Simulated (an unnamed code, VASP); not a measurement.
# Ti4HS8Cl: VASP beside the unnamed code

Wanted: the spread between two codes on one cell, functional and k mesh. The structure shown is the end of the VASP relaxation below.

Main program and level: unnamed code; plane waves, with VASP 6.6.1 beside it; single point at revPBE with D3(BJ).

### Step 1. Starting point

The cell holds 14 atoms: 8 S, 4 Ti, 1 Cl and 1 H. Cell: a = 6.824 Å, b = 6.824 Å, c = 22.060 Å, α = 90.0°, β = 90.0°, γ = 120.0°. It derives from TiS2. HCl (tilted) over a hollow site of the (0 0 1) slab of TiS2, cut from the database cell (so at first; earlier steps may have moved the atoms). Vacuum lies along c.

As a file:

```
S Ti Cl H
1.0
     6.82400    0.00000    0.00000
    -3.41200    5.90976    0.00000
     0.00000    0.00000   22.05990
S Ti Cl H
8 4 1 1
Direct
  0.33333 0.16667 0.36673
  0.33333 0.66667 0.36673
  0.83333 0.16667 0.36673
  0.83333 0.66667 0.36673
  0.17011 0.33750 0.49607
  0.16228 0.83206 0.49585
  0.66679 0.32869 0.49541
  0.66632 0.83315 0.49486
  0.00024 0.98423 0.43110
  0.99888 0.49951 0.43139
  0.51534 0.01428 0.43062
  0.48437 0.50014 0.43116
  0.78794 0.60509 0.63619
  0.94764 0.79053 0.65895
```

### Step 2. VASP: relaxation, revPBE with D3(BJ)

This run makes the geometry at which the two programs are then compared.

Lines of VASP's logs that name or quote its potential files are left out.

Input file INCAR:

```
SYSTEM = Ti4HS8Cl
PREC = Normal
ENCUT = 300
EDIFF = 1E-05
NELM = 120
ISMEAR = 0
SIGMA = 0.05
LREAL = Auto
ALGO = Fast
GGA = RE
IVDW = 12
LORBIT = 11
LWAVE = .FALSE.
LCHARG = .FALSE.
NCORE = 4
IBRION = 2
NSW = 60
ISIF = 2
EDIFFG = -0.03
POTIM = 0.4
MAXMIX = 40
IDIPOL = 3
LDIPOL = .TRUE.
DIPOL = 0.5 0.5 0.456
ISYM = 0
```

Input file POSCAR:

```
Ti4HS8Cl
1.0
    6.8240011452      0.0000000000      0.0000000000
   -3.4120005726      5.9097583472      0.0000000000
    0.0000000000      0.0000000000     22.0599000000
S Ti Cl H
8 4 1 1
Selective dynamics
Direct
    0.3333333300      0.1666666700      0.3667287700  F F F
    0.3333333300      0.6666666700      0.3667287700  F F F
    0.8333333300      0.1666666700      0.3667287700  F F F
    0.8333333300      0.6666666700      0.3667287700  F F F
    0.1666666700      0.3333333300      0.4958091400  T T T
    0.1666666700      0.8333333300      0.4958091400  T T T
    0.6666666700      0.3333333300      0.4958091400  T T T
    0.6666666700      0.8333333300      0.4958091400  T T T
    0.0000000000      0.0000000000      0.4312689500  T T T
    0.0000000000      0.5000000000      0.4312689500  T T T
    0.5000000000      0.0000000000      0.4312689500  T T T
    0.5000000000      0.5000000000      0.4312689500  T T T
    0.8333333300      0.6666666700      0.5783117800  T T T
    0.8955947600      0.7272418600      0.6332712300  T T T
```

Input file KPOINTS:

```
Automatic mesh
0
Gamma
3 3 1
0 0 0
```

The projector-augmented-wave data sets are S, Ti, Cl and H (PBE family, release 64).

Run with:

```
$ mpirun -np 4 vasp_std
```

Numbers of over 12 decimals in the logs are rounded to 6 here.

Output:

```text
[banner, memory and clock lines left out]
running    4 mpi-ranks, on    1 nodes
 distrk:  each k-point on    4 cores,    1 groups
 distr:  one band on    4 cores,    1 groups

 POSCAR found type information on POSCAR S TiClH
 POSCAR found :  4 types and      14 ions
|                                                                             |
|               ----> ADVICE to this user running VASP <----                  |
|                                                                             |
|     You enforced a specific xc type in the INCAR file but a different       |
|     [... a line on the potential file left out ...]
|     I HOPE YOU KNOW WHAT YOU ARE DOING!                                     |
|                                                                             |

 LDA part: xc-table for (Slater+PW92), standard interpolation
 POSCAR, INCAR and KPOINTS ok, starting setup
 FFT: planning ... GRIDC
 FFT: planning ... GRID_SOFT
 FFT: planning ... GRID
 WAVECAR not read
 entering main loop
       N       E                     dE             d eps       ncg     rms          rms(c)
DAV:   1     0.546275882661E+03    0.54628E+03   -0.18216E+04   448   0.789E+02
DAV:   2     0.225097996214E+02   -0.52377E+03   -0.51592E+03   636   0.231E+02
DAV:   3    -0.905658591367E+02   -0.11308E+03   -0.11065E+03   544   0.112E+02
DAV:   4    -0.957930661560E+02   -0.52272E+01   -0.52128E+01   500   0.297E+01
DAV:   5    -0.959725948908E+02   -0.17953E+00   -0.17945E+00   656   0.567E+00    0.377E+01
RMM:   6    -0.828658596087E+02    0.13107E+02   -0.12298E+02   482   0.448E+01    0.145E+01
RMM:   7    -0.807466006249E+02    0.21193E+01   -0.30729E+01   440   0.303E+01    0.169E+01
RMM:   8    -0.799376056765E+02    0.80899E+00   -0.12725E+01   447   0.176E+01    0.604E+00
RMM:   9    -0.799568605588E+02   -0.19255E-01   -0.26872E+00   491   0.617E+00    0.171E+00
RMM:  10    -0.799030618742E+02    0.53799E-01   -0.47788E-01   464   0.251E+00    0.150E+00
RMM:  11    -0.798817603267E+02    0.21302E-01   -0.22392E-01   466   0.229E+00    0.757E-01
RMM:  12    -0.798774243886E+02    0.43359E-02   -0.78770E-02   459   0.123E+00    0.569E-01
RMM:  13    -0.798776409763E+02   -0.21659E-03   -0.23733E-02   503   0.570E-01    0.435E-01
RMM:  14    -0.798775372293E+02    0.10375E-03   -0.42157E-03   449   0.273E-01    0.357E-01
[...]
RMM:  21    -0.798774352987E+02   -0.20650E-03   -0.12178E-04   404   0.579E-02    0.165E-02
RMM:  22    -0.798776163675E+02   -0.18107E-03   -0.44568E-05   343   0.250E-02    0.152E-02
RMM:  23    -0.798776638550E+02   -0.47487E-04   -0.13367E-05   264   0.169E-02    0.787E-03
RMM:  24    -0.798778002927E+02   -0.13644E-03   -0.20412E-05   265   0.137E-02    0.929E-03
RMM:  25    -0.798778902890E+02   -0.89996E-04   -0.11304E-05   261   0.149E-02    0.292E-03
RMM:  26    -0.798779136956E+02   -0.23407E-04   -0.36752E-06   239   0.795E-03    0.370E-03
RMM:  27    -0.798779249188E+02   -0.11223E-04   -0.10265E-06   174   0.447E-03    0.247E-03
RMM:  28    -0.798779315347E+02   -0.66158E-05   -0.75413E-07   164   0.413E-03
   1 F= -.87092878E+02 E0= -.87086548E+02  d E =-.870929E+02
[...]
2 F= -.87405907E+02 E0= -.87400264E+02  d E =-.313029E+00
[...]
3 F= -.87422018E+02 E0= -.87416952E+02  d E =-.329140E+00
[...]
4 F= -.87590189E+02 E0= -.87586065E+02  d E =-.168171E+00
[...]
5 F= -.87774729E+02 E0= -.87772090E+02  d E =-.352711E+00
[...]
6 F= -.87832437E+02 E0= -.87829814E+02  d E =-.577073E-01
 ZBRENT: can't locate minimum, use default step
 trial-energy change:   -0.057707  1 .order   -0.057949   -0.061774   -0.054123
 step:   1.3790(harm=  2.7837)  dis= 0.10776  next Energy=   -88.024121 (dE=-0.249E+00)
 bond charge predicted
       N       E                     dE             d eps       ncg     rms          rms(c)
DAV:   1    -0.807224200361E+02   -0.83505E-01   -0.17301E+01   440   0.132E+01    0.261E+00
RMM:   2    -0.807697276560E+02   -0.47308E-01   -0.68375E-01   447   0.334E+00    0.973E-01
RMM:   3    -0.807875211964E+02   -0.17794E-01   -0.18684E-01   515   0.154E+00    0.909E-01
RMM:   4    -0.807884970006E+02   -0.97580E-03   -0.14796E-02   462   0.537E-01    0.506E-01
RMM:   5    -0.807881695338E+02    0.32747E-03   -0.53870E-03   462   0.287E-01    0.245E-01
RMM:   6    -0.807884347742E+02   -0.26524E-03   -0.18907E-03   450   0.187E-01    0.174E-01
RMM:   7    -0.807882283406E+02    0.20643E-03   -0.93011E-04   469   0.119E-01    0.781E-02
RMM:   8    -0.807885292855E+02   -0.30094E-03   -0.34294E-04   452   0.808E-02    0.366E-02
RMM:   9    -0.807885452477E+02   -0.15962E-04   -0.13047E-04   427   0.463E-02    0.242E-02
RMM:  10    -0.807885672270E+02   -0.21979E-04   -0.18790E-05   266   0.186E-02    0.237E-02
RMM:  11    -0.807885631126E+02    0.41145E-05   -0.22386E-05   281   0.158E-02
   7 F= -.87960240E+02 E0= -.87957599E+02  d E =-.185510E+00
 curvature:  -1.71 expect dE=-0.122E+00 dE for cont linesearch -0.437E-01
 ZBRENT: increasing intervall
 opt :   3.4476  next Energy=   -88.015043 (dE=-0.240E+00)
 bond charge predicted
[... the rest is left out ...]
```

Hardware: 4 MPI ranks of Intel Xeon 6975P-C (Granite Rapids), shared host.

From OUTCAR (step 2):

```text
ion  position               nearest neighbor table
   1  0.333  0.167  0.367-   9 2.43  12 2.43  11 2.43
   2  0.333  0.667  0.367-  10 2.43  11 2.43  12 2.43
   3  0.833  0.167  0.367-  11 2.43  10 2.43   9 2.43
   4  0.833  0.667  0.367-  12 2.43   9 2.43  10 2.43
   5  0.167  0.333  0.496-  12 2.43   9 2.43  10 2.43
   6  0.167  0.833  0.496-  11 2.43  10 2.43   9 2.43  13 2.68
   7  0.667  0.333  0.496-  10 2.43  11 2.43  12 2.43  13 2.68
   8  0.667  0.833  0.496-   9 2.43  12 2.43  11 2.43  13 2.68
   9  0.000  0.000  0.431-   1 2.43   4 2.43   3 2.43   8 2.43   5 2.43   6 2.43
  10  0.000  0.500  0.431-   2 2.43   3 2.43   4 2.43   7 2.43   6 2.43   5 2.43
  11  0.500  0.000  0.431-   3 2.43   2 2.43   1 2.43   6 2.43   7 2.43   8 2.43
  12  0.500  0.500  0.431-   4 2.43   1 2.43   2 2.43   5 2.43   8 2.43   7 2.43
  13  0.833  0.667  0.578-  14 1.28   8 2.68   6 2.68   7 2.68
  14  0.896  0.727  0.633-  13 1.28

 Found      5 irreducible k-points:

   k-points           NKPTS =      5   k-points in BZ     NKDIM =      5   number of bands    NBANDS=     44

   dimension x,y,z NGX =    30 NGY =   30 NGZ =   96
   dimension x,y,z NGXF=    60 NGYF=   60 NGZF=  192

   ENCUT  =  300.0 eV  22.05 Ry    4.70 a.u.   9.64  9.64 31.15*2*pi/ulx,y,z

   NELECT =      72.0000    total number of electrons

 k-points in reciprocal lattice and weights: Automatic mesh
   0.00000000  0.00000000  0.00000000       0.111
   0.33333333 -0.00000000  0.00000000       0.222
   0.00000000  0.33333333  0.00000000       0.222
  -0.33333333  0.33333333  0.00000000       0.222
   0.33333333  0.33333333  0.00000000       0.222

 Edisp (eV)   -6.91032

 dipolmoment           0.000000      0.000000     -0.090695 electrons x Angstroem

 average (electrostatic) potential at core
       1 -94.0507       2 -94.0862       3 -94.0917       4 -94.0955       5 -94.0882
       6 -94.0897       7 -94.0955       8 -94.0747       9 -33.6042      10 -33.6859
      11 -33.5963      12 -33.6044      13 -98.5996      14 -42.2089

 E-fermi :  -2.9478

 k-point     1 :       0.0000    0.0000    0.0000
  band No.  band energies     occupation
    ...
     32      -4.2769      2.00000
     33      -4.2465      2.00000
     34      -4.1953      2.00000
     35      -3.1080      1.99999
     36      -3.0906      1.99995
     37      -2.8059      0.00006
     38      -2.5686      0.00000
     39      -2.5489      0.00000
     40      -2.4108      0.00000
     41      -2.4070      0.00000
    ...

 k-point     2 :       0.3333   -0.0000    0.0000
  band No.  band energies     occupation
    ...
     32      -4.6386      2.00000
     33      -4.2990      2.00000
     34      -4.2353      2.00000
     35      -3.7982      2.00000
     36      -3.7611      2.00000
     37      -2.6318      0.00000
     38      -2.3075      0.00000
     39      -2.1508      0.00000
     40      -2.0674      0.00000
     41      -1.6749      0.00000
    ...

 k-point     3 :       0.0000    0.3333    0.0000
  band No.  band energies     occupation
    ...
     32      -4.6320      2.00000
     33      -4.3025      2.00000
     34      -4.2383      2.00000
     35      -3.7981      2.00000
     36      -3.7637      2.00000
     37      -2.6288      0.00000
     38      -2.3054      0.00000
     39      -2.1486      0.00000
     40      -2.0641      0.00000
     41      -1.6718      0.00000
    ...

 Edisp (eV)   -6.91007

  Total      -5.43464    -5.23236    -0.58725     0.00399     0.17616     0.02597
  in kB      -9.78745    -9.42315    -1.05760     0.00718     0.31725     0.04677
  external pressure =       -6.76 kB  Pullay stress =        0.00 kB

  energy-cutoff  :      300.00
  volume of cell :      889.64
      direct lattice vectors                 reciprocal lattice vectors
     6.824001145  0.000000000  0.000000000     0.146541593  0.084605828  0.000000000
    -3.412000573  5.909758347  0.000000000     0.000000000  0.169211657  0.000000000
     0.000000000  0.000000000 22.059900000     0.000000000  0.000000000  0.045331121

 POSITION                                       TOTAL-FORCE (eV/Angst)
 -----------------------------------------------------------------------------------
      1.70600      0.98496      8.09000        -0.027900      0.000509      0.067420
     -0.00000      3.93984      8.09000         0.026953     -0.200962     -0.031301
      5.11800      0.98496      8.09000        -0.131069      0.069728     -0.047113
      3.41200      3.93984      8.09000         0.136159      0.103940     -0.009350
      0.00929      1.99457     10.94317        -0.008065     -0.002873     -0.007578
     -1.73161      4.91727     10.93829        -0.005957      0.001306      0.002833
      3.42866      1.94250     10.92873         0.008530      0.001026      0.001542
      1.70429      4.92372     10.91649         0.002852      0.010644      0.013452
     -3.35657      5.81655      9.51002        -0.000169     -0.000878      0.005763
      5.11203      2.95200      9.51632         0.008689      0.006571      0.005014
      3.46797      0.08437      9.49936        -0.012502     -0.002148      0.001755
      1.59888      2.95573      9.51132        -0.003520     -0.007248     -0.005509
      3.31230      3.57595     14.03424         0.007537      0.007027      0.007560
      3.76943      4.67183     14.53630        -0.001538      0.013357     -0.004486
 -----------------------------------------------------------------------------------
    total drift:                               -0.003798     -0.007218     -0.023686

  FREE ENERGIE OF THE ION-ELECTRON SYSTEM (eV)
  ---------------------------------------------------
  free  energy   TOTEN  =       -88.4388342359 eV

  energy  without entropy=      -88.4388322337  energy(sigma->0) =      -88.43883323

 reached required accuracy - stopping structural energy minimisation

 vacuum level on the upper side and lower side of the slab         2.323         2.700

 total charge
# of ion       s       p       d       tot
------------------------------------------
    1        1.359   2.381   0.000   3.740
    2        1.360   2.382   0.000   3.742
    3        1.360   2.382   0.000   3.742
    4        1.360   2.381   0.000   3.741
    5        1.360   2.381   0.000   3.741
    6        1.360   2.381   0.000   3.741
    7        1.361   2.384   0.000   3.744
    8        1.360   2.383   0.000   3.743
    9        0.453   0.782   2.420   3.655
   10        0.447   0.789   2.398   3.634
   11        0.454   0.788   2.424   3.666
   12        0.453   0.783   2.421   3.658
   13        1.603   3.564   0.000   5.167
   14        0.550   0.046   0.000   0.595
--------------------------------------------------
tot         14.839  25.807   9.664  50.309

[... 2 further parts left out ...]
```

CONTCAR:

```
Ti4HS8Cl
   1.00000000000000
     6.8240011451999996    0.0000000000000000    0.0000000000000000
    -3.4120005725999998    5.9097583472000004    0.0000000000000000
     0.0000000000000000    0.0000000000000000   22.0598999999999990
  S               Ti              Cl              H
     8     4     1     1
Selective dynamics
Direct
     0.3333333300000021    0.1666666699999979    0.3667287700000017   F   F   F
     0.3333333300000021    0.6666666699999979    0.3667287700000017   F   F   F
     0.8333333300000021    0.1666666699999979    0.3667287700000017   F   F   F
     0.8333333300000021    0.6666666699999979    0.3667287700000017   F   F   F
     0.1701135019599904    0.3375044008361167    0.4960661967873591   T   T   T
     0.1622769095616168    0.8320600601617619    0.4958451062752964   T   T   T
     0.6667873433376903    0.3286934512306532    0.4954117201052500   T   T   T
     0.6663247256382349    0.8331512316009840    0.4948566910866229   T   T   T
     0.0002368973597555    0.9842278358286899    0.4310998918867583   T   T   T
     0.9988808066690135    0.4995122778737097    0.4313856563013115   T   T   T
     0.5153403750877714    0.0142768541107440    0.4306165850241778   T   T   T
     0.4843738680071814    0.5001441263203165    0.4311589377039484   T   T   T
     0.7879358959572508    0.6050926325700610    0.6361879666977337   T   T   T
     0.9476427425985435    0.7905276172303231    0.6589469826273849   T   T   T
```

The data set Ti keeps the semicore shell frozen, which is cheaper and a little less accurate.

(Continued in part 2 of 2.)

[Lines on the potential files, build, host, timing and source positions are cut from VASP's logs without a mark.]

[Logs are printed without paths, hosts, clocks, repeated set-up lines and the standing remarks that a program may print on its own settings, such as how far it seeks lower states.]

[Hosts, paths, dates, database ids (printed as entryN), source tags and the programs' standing remarks are cut or masked in the printed files.]
